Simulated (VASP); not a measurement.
Set up this calculation in VASP 6.6.1, as the native input.

* Task: single point
* Functional: LDA
* Potentials or basis: VASP PAW LDA potentials, release 64 (Si)
* Cutoff: 520 eV
* k mesh: 10 × 10 × 6
* Occupations: gaussian, width 0.01 eV
* Spin: no spin polarisation
* Dipole correction: no
* Further INCAR settings: ALGO = Normal; EDIFF = 1e-06; NBANDS = 26

The structure of Si lies in POSCAR:

```
Si
1.0
    6.7734977858     -1.8897073573      0.0067316532
    6.7734977858      1.8897073573      0.0067316532
   -0.7255389604      0.0000000000      6.1960662890
Si
8
Direct
    0.0545351700      0.0545351700      0.8720277101
    0.9454648300      0.9454648300      0.1279722899
    0.5585757700      0.5585757700      0.6528632825
    0.4414242300      0.4414242300      0.3471367175
    0.2119093898      0.2119093898      0.0572187734
    0.7880906102      0.7880906102      0.9427812266
    0.7270873974      0.7270873974      0.5857089946
    0.2729126026      0.2729126026      0.4142910054
```

This cell differs from its parent crystal: volume scaled by 0.97, then relaxed in part.

The input as run:

INCAR

```
SYSTEM = Si
ALGO     = Normal         ! electronic algorithm
EDIFF    = 1E-6           ! SCF threshold, eV
ENCUT    = 520            ! plane-wave cutoff, eV
ISIF     = 2              ! what is computed and relaxed
ISMEAR   = 0              ! smearing method
LASPH    = .TRUE.         ! aspherical terms in the spheres
LCHARG   = .FALSE.        ! write CHGCAR
LREAL    = .FALSE.        ! projectors in reciprocal space
LWAVE    = .FALSE.        ! write WAVECAR
NBANDS   = 26             ! bands
NELM     = 80             ! most SCF steps
PREC     = Accurate       ! precision mode
SIGMA    = 0.01           ! smearing width, eV
```

KPOINTS

```
k-points
0
G
  10 10 6
  0 0 0
```

Potentials or basis: VASP PAW LDA potentials, release 64 (Si).

Run with:

```bash
$ cat potpaw_LDA.64/Si/POTCAR > POTCAR
$ mpirun -np 1 vasp_std > vasp.out
```

It gave:

The pressure is 2.9 GPa, the largest force is 0.007 eV/Å and the band gap on the k mesh is 0.08 eV, indirect (least direct gap 0.38 eV).

Run time: 14 min on 1 thread of Intel(R) Xeon(R) Platinum 8259CL CPU @ 2.50GHz (Skylake/Cascade Lake) (shared host), peak memory 0.6 GiB.
